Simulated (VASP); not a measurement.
Input of a VASP 6.6.1 run:

The input INCAR:

```
  PREC = Accurate
  ENCUT = 520
  EDIFF = 1E-7
  ISMEAR = -1
  SIGMA = 0.05
  LREAL = False
  LASPH = True
  NELM = 100
  ALGO = Fast
  ISIF = 2
  LWAVE = False
  LCHARG = False
  GGA = PE
  NBANDS = 44
```

Contents of KPOINTS:

```
regular mesh
0
Gamma
  7 7 7
```

The input POSCAR:

```
YZn5
1.0
    5.1849992558      0.0000000000      0.0000000000
   -2.5924996279      4.4903410741      0.0000000000
    0.0000000000      0.0000000000      4.3820000000
Y Zn
1 5
Direct
    0.0000000000      0.0000000000      0.0000000000
    0.5000000000      0.0000000000      0.5000000000
    0.5000000000      0.5000000000      0.5000000000
    0.0000000000      0.5000000000      0.5000000000
    0.3333333333      0.6666666667      0.0000000000
    0.6666666667      0.3333333333      0.0000000000
```

Potentials or basis: VASP PAW PBE potentials, release 64 (Y_sv, Zn).

Run with:

```bash
$ cat potpaw_PBE.64/Y_sv/POTCAR potpaw_PBE.64/Zn/POTCAR > POTCAR
$ mpirun -np 1 vasp_std > vasp.out
```

Task: Estimate the band gap on the k mesh.

Result: None (metal or under the smearing width).

Task: What does it give for the pressure?

Result: 1.0 GPa.

Stress tensor (GPa, compression positive):
```
 3.30  0.00  0.00
 0.00  3.30  0.00
 0.00  0.00 -3.50
```

The PBE single point behind this (6 atoms in its input) took 4.4 min (wall time) on one MPI rank of Intel Xeon Platinum 8488C (Sapphire Rapids). The host was shared, so the time is rough.
